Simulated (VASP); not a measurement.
# ScCd (Pm-3m) in VASP: notebook

The runs below take ScCd through vibrations by perturbation theory, with PBEsol.

All numbers are computed with VASP 6.6.1; they aren't measurements. Logs are shortened: lines on timing, memory, paths and dates and some standing lists are left out, and cuts for length are marked.

### 1 The cell of the first run

Symmetry: Pm-3m, No. 221, cubic system. Conventional cell: a = 3.463 Å, b = 3.463 Å, c = 3.463 Å, α = 90.00°, β = 90.00°, γ = 90.00°. Within 3.9 Å of Sc (site symmetry m-3m) lie 8 Cd at 3.00 Å and 6 Sc at 3.46 Å. Cd (site symmetry m-3m) has 8 Sc at 3.00 Å and 6 Cd at 3.46 Å within 3.9 Å.

### 2 Vibrations by perturbation theory, PBEsol (20.76 Å³/atom)

Contents of INCAR:

```
PREC     = Accurate       # precision mode
ENCUT    = 520            # plane-wave cutoff, eV
EDIFF    = 1E-8           # SCF threshold, eV
ISMEAR   = -1             # smearing method
SIGMA    = 0.15           # smearing width, eV
LREAL    = F              # projectors in reciprocal space
LASPH    = T              # aspherical terms in the spheres
NELM     = 100            # most SCF steps
ALGO     = Normal         # electronic algorithm
ISIF     = 2              # what is computed and relaxed
LWAVE    = F              # write WAVECAR
LCHARG   = F              # write CHGCAR
GGA      = PS             # functional
IBRION   = 8              # ionic algorithm
NSW      = 1              # ionic steps
```

Contents of KPOINTS:

```
Automatic mesh
0
Gamma
  12 12 12
```

Contents of POSCAR:

```
ScCd
1.0
    3.4625692282      0.0000000000      0.0000000000
    0.0000000000      3.4625692282      0.0000000000
    0.0000000000      0.0000000000      3.4625692282
Sc Cd
1 1
Direct
    0.5000000000      0.5000000000      0.5000000000
    0.0000000000      0.0000000000      0.0000000000
```

Potentials or basis: VASP PAW PBE potentials, release 64 (Sc_sv, Cd).

On the command line:

```console
> cat potpaw_PBE.64/Sc_sv/POTCAR potpaw_PBE.64/Cd/POTCAR > POTCAR
> mpirun -np 1 vasp_std > vasp.out
```

OUTCAR:

```text
PREC = Accurate
   ENCUT = 520
   EDIFF = 1E-8
   ISMEAR = -1
   LREAL = F
   LASPH = T
   NELM = 100
   ISIF = 2
   GGA = PS
   IBRION = 8
   NSW = 1

 ion  position               nearest neighbor table
   1  0.500  0.500  0.500-   2 3.00   2 3.00   2 3.00   2 3.00   2 3.00   2 3.00   2 3.00   2 3.00

   2  0.000  0.000  0.000-   1 3.00   1 3.00   1 3.00   1 3.00   1 3.00   1 3.00   1 3.00   1 3.00

  LATTYP: Found a simple cubic cell.
 ALAT       =     3.4625692282

  Lattice vectors:

 A1 = (   3.4625692282,   0.0000000000,   0.0000000000)
 A2 = (   0.0000000000,   3.4625692282,   0.0000000000)
 A3 = (   0.0000000000,   0.0000000000,   3.4625692282)

Analysis of symmetry for initial positions (statically):
=====================================================================
 Subroutine PRICEL returns:
 Original cell was already a primitive cell.

 Routine SETGRP: Setting up the symmetry group for a
 simple cubic supercell.

 Subroutine GETGRP returns: Found 48 space group operations
 (whereof 48 operations were pure point group operations)
 out of a pool of 48 trial point group operations.

The static configuration has the point symmetry O_h .

Analysis of symmetry for dynamics (positions and initial velocities):
=====================================================================
 Subroutine PRICEL returns:
 Original cell was already a primitive cell.

 Routine SETGRP: Setting up the symmetry group for a
 simple cubic supercell.

 Subroutine GETGRP returns: Found 48 space group operations
 (whereof 48 operations were pure point group operations)
 out of a pool of 48 trial point group operations.

The dynamic configuration has the point symmetry O_h .

 Subroutine INISYM returns: Found 48 space group operations
 (whereof 48 operations are pure point group operations),
 and found     1 'primitive' translations

----------------------------------------------------------------------------------------

                                     Primitive cell

  volume of cell :      41.5141

  direct lattice vectors                    reciprocal lattice vectors
     3.462569228  0.000000000  0.000000000     0.288802890  0.000000000  0.000000000
     0.000000000  3.462569228  0.000000000     0.000000000  0.288802890  0.000000000
     0.000000000  0.000000000  3.462569228     0.000000000  0.000000000  0.288802890

  length of vectors
     3.462569228  3.462569228  3.462569228     0.288802890  0.288802890  0.288802890

  position of ions in fractional coordinates (direct lattice)
     0.500000000  0.500000000  0.500000000
     0.000000000  0.000000000  0.000000000

  ion indices of the primitive-cell ions
   primitive index   ion index
                 1           1
                 2           2

----------------------------------------------------------------------------------------

 KPOINTS: Automatic mesh

Automatic generation of k-mesh.
 Grid dimensions read from file:
 generate k-points for:   12   12   12

 Generating k-lattice:

  Cartesian coordinates                     Fractional coordinates (reciprocal lattice)
     0.024066908  0.000000000  0.000000000     0.083333333  0.000000000  0.000000000
     0.000000000  0.024066908  0.000000000     0.000000000  0.083333333  0.000000000
     0.000000000  0.000000000  0.024066908     0.000000000  0.000000000  0.083333333

  Length of vectors
     0.024066908  0.024066908  0.024066908

  Shift w.r.t. Gamma in fractional coordinates (k-lattice)
     0.000000000  0.000000000  0.000000000

 Subroutine IBZKPT returns following result:
 ===========================================

 Found     84 irreducible k-points:

 Following reciprocal coordinates:
            Coordinates               Weight
  0.000000  0.000000  0.000000      1.000000
  0.083333  0.000000  0.000000      6.000000
  0.166667  0.000000  0.000000      6.000000
  0.250000  0.000000  0.000000      6.000000
  0.333333  0.000000  0.000000      6.000000
  0.416667  0.000000  0.000000      6.000000
[... 16 lines left out ...]
  0.333333  0.333333  0.000000     12.000000
  0.416667  0.333333  0.000000     24.000000
 [... further k-points ...]
   k-points           NKPTS =     84   k-points in BZ     NKDIM =     84   number of bands    NBANDS=     15
   number of dos      NEDOS =    301   number of ions     NIONS =      2
   total plane-waves  NPLWV =  21952
   dimension x,y,z NGX =    28 NGY =   28 NGZ =   28
[... 27 lines left out ...]
   EMIN   =  10.00;   EMAX   =-10.00  energy-range for DOS
   EFERMI =   0.00;   METHOD = LEGACY
   ISMEAR =    -1;   SIGMA  =   0.15  broadening in eV -4-tet -1-fermi 0-gaus
   EFERMI_NEDOS =   21; number of points for ismear=-14 and -15
   IALGO  =     38    algorithm
   IMIX   =      4    mixing-type and parameters
     AMIX     =   0.40;   BMIX     =  1.00
     AMIX_MAG =   1.60;   BMIX_MAG =  1.00
  volume/ion in A,a.u.               =      20.76       140.08
  Fermi-wavevector in a.u.,A,eV,Ry     =   1.344577  2.540882 24.597796  1.807887
  Thomas-Fermi vector in A             =   2.472559
   LORBIT       =      0    0 simple, 1 ext, 2 COOP (PROOUT), +10 PAW based schemes
   GGA     = PS    functional components
   LHFCALC =     F    Hartree Fock is set to
   AEXX    =    0.0000 exact exchange contribution
   IVDW    =     0    specifies the selected vdW correction
   LEPSILON=     F    determine dielectric tensor
   LRPA    =     F    only Hartree local field effects (RPA)
 non-spin polarized calculation
  energy-cutoff  :      520.00
  volume of cell :       41.51
 maximum number of plane-waves:      1141
 NGX is ok and might be reduce to    28
   NGX = 13   NGY = 13   NGZ = 13

--------------------------------------- Ionic step        1  -------------------------------------------

 number of electron      23.0000006 magnetization

 Free energy of the ion-electron system (eV)
  ---------------------------------------------------
  ext. energy  EPLUGINS =         0.00000000
  ---------------------------------------------------
  free energy    TOTEN  =        -8.53861218 eV

  energy without entropy =       -8.40161651  energy(sigma->0) =       -8.47011435

 E-fermi :   3.8483     XC(G=0): -11.0791

 val. band max:        3.8295116451   @ k =   0.1667   0.0833   0.0000
 cond. band min:       3.8521689732   @ k =   0.1667   0.0833   0.0833
 fundamental gap:      0.0226573281
 Fermi energy:         3.8483181973

 k-point     1 :       0.0000    0.0000    0.0000
  band No.  band energies     occupation
      1     -45.7254      2.00000
      2     -24.3932      2.00000
      3     -24.3932      2.00000
      4     -24.3932      2.00000
      5      -5.1005      2.00000
      6      -5.1005      2.00000
      7      -4.6018      2.00000
      8      -4.6018      2.00000
      9      -4.6018      2.00000
     10      -3.7293      2.00000
     11       4.0618      0.38825
     12       4.0618      0.38825
     13       6.5047      0.00000
     14       6.5047      0.00000
[... 401 lines left out ...]
      2     -24.5028      2.00000
      3     -24.4768      2.00000
      4     -24.3748      2.00000
      5      -5.0201      2.00000
      6      -4.9038      2.00000
      7      -4.7720      2.00000
      8      -4.7349      2.00000
      9      -4.4384      2.00000
     10      -0.1541      2.00000
     11       2.3080      1.99993
     12       3.5818      1.71054
     13       4.6492      0.00955
     14       5.6321      0.00001
     15       6.0092      0.00000

 [... further k-points ...]

------------------------ aborting loop because EDIFF is reached ----------------------------------------

  FORCE on cell =-STRESS in cart. coord.  units (eV):
  Direction    XX          YY          ZZ          XY          YZ          ZX
  --------------------------------------------------------------------------------------
  -------------------------------------------------------------------------------------
  Total        0.4553483      0.4553483      0.4553483     -0.0000000      0.0000000     -0.0000000
  in kB       17.5735276     17.5735276     17.5735276     -0.0000000      0.0000000     -0.0000000
  external PRESSURE =      17.5735276 kB  Pullay stress =       0.0000000 kB

 VOLUME and BASIS-vectors are now :
 -----------------------------------------------------------------------------
  energy-cutoff  :      520.00
  volume of cell :       41.51
      direct lattice vectors                 reciprocal lattice vectors
     3.462569228  0.000000000  0.000000000     0.288802890  0.000000000  0.000000000
     0.000000000  3.462569228  0.000000000     0.000000000  0.288802890  0.000000000
     0.000000000  0.000000000  3.462569228     0.000000000  0.000000000  0.288802890

 POSITION                                       TOTAL-FORCE (eV/Angst)
 -----------------------------------------------------------------------------------
      1.73128      1.73128      1.73128         0.000000      0.000000      0.000000
      0.00000      0.00000      0.00000         0.000000      0.000000      0.000000
 -----------------------------------------------------------------------------------
    total drift:                                0.000000      0.000000      0.000000

  FREE ENERGIE OF THE ION-ELECTRON SYSTEM (eV)
  ---------------------------------------------------
  free  energy   TOTEN  =        -8.5386121794 eV

  energy  without entropy=       -8.4016165112  energy(sigma->0) =       -8.47011435

[... ionic steps 2 to 3 ...]

--------------------------------------- Ionic step        4  -------------------------------------------

------------------------ aborting loop because EDIFF is reached ----------------------------------------

[... ionic steps 5 to 6 ...]

--------------------------------------- Ionic step        7  -------------------------------------------

 Free energy of the ion-electron system (eV)
  ---------------------------------------------------
  ---------------------------------------------------
  free energy    TOTEN  =        -0.42463674 eV

  energy without entropy =       -0.42463672

------------------------ aborting loop because EDIFF is reached ----------------------------------------

 INTERNAL STRAIN TENSOR  FOR ION    2  DIRECTION 1   (eV/Angst):
 -----------------------------------------------------------------------------
     0.01587  0.00000 -0.00000
     0.00000 -0.00230  0.00000
    -0.00000  0.00000 -0.00230

 INTERNAL STRAIN TENSOR FOR ION    2 for displacements in x,y,z  (eV/Angst):
          X           Y           Z          XY          YZ          ZX
  --------------------------------------------------------------------------------
  x     0.00000     0.00000     0.00000     0.00000     0.00000     0.00000
  y     0.00000     0.00000     0.00000     0.00000     0.00000     0.00000
  z     0.00000     0.00000     0.00000     0.00000     0.00000     0.00000

 SECOND DERIVATIVES (NOT SYMMETRIZED)
 ------------------------------------
               1X          1Y          1Z          2X          2Y          2Z
  1X    -4.014935    0.000000    0.000000    4.014935   -0.000000   -0.000000
  1Y    -0.000000   -4.014935    0.000000    0.000000    4.014935   -0.000000
  1Z     0.000000    0.000000   -4.014935   -0.000000   -0.000000    4.014935
  2X     4.032059   -0.000000   -0.000000   -4.032059    0.000000    0.000000
  2Y    -0.000000    4.032059   -0.000000    0.000000   -4.032059    0.000000
  2Z     0.000000   -0.000000    4.032059   -0.000000    0.000000   -4.032059

 Eigenvectors and eigenvalues of the dynamical matrix
 ----------------------------------------------------

   1 f  =    5.531121 THz    34.753060 2PiTHz  184.498345 cm-1    22.874869 meV
             X         Y         Z           dx          dy          dz
      1.731285  1.731285  1.731285    -0.844662   -0.000025   -0.000000
      0.000000  0.000000  0.000000     0.535300    0.000016    0.000000
[... 21 lines left out ...]
   6 f/i=    0.005322 THz     0.033438 2PiTHz    0.177518 cm-1     0.022009 meV
             X         Y         Z           dx          dy          dz
      1.731285  1.731285  1.731285     0.532404   -0.055600   -0.000000
      0.000000  0.000000  0.000000     0.840094   -0.087732    0.000000

--------------------------------------------------------------------------------------------------------

 ELASTIC MODULI CONTR FROM IONIC RELAXATION (kBar)
 Direction    XX          YY          ZZ          XY          YZ          ZX
 --------------------------------------------------------------------------------
 XX           0.0000      0.0000      0.0000      0.0000      0.0000      0.0000
 YY           0.0000      0.0000      0.0000      0.0000      0.0000      0.0000
 ZZ           0.0000      0.0000      0.0000      0.0000      0.0000      0.0000
 XY           0.0000      0.0000      0.0000      0.0000      0.0000      0.0000
 YZ           0.0000      0.0000      0.0000      0.0000      0.0000      0.0000
 ZX           0.0000      0.0000      0.0000      0.0000      0.0000      0.0000
 --------------------------------------------------------------------------------
```

Wall time 4.9 min (1 thread of Intel Xeon 6975P-C (Granite Rapids), shared host); peak memory 0.43 GiB.

What came out:

| Item | Value |
| --- | --- |
| Highest phonon frequency at Γ | 184 cm⁻¹ |

Phonon frequencies in cm⁻¹ (negative: imaginary):
```
              q point        frequencies
(0.000, 0.000, 0.000)  0 0 0 184 184 184
```

Caveat: the cell stands under pressure or tension, which shifts response properties; the PAW data sets were made with another functional, which shifts forces and pressure a little.

(Continued in part 2 of 2.)
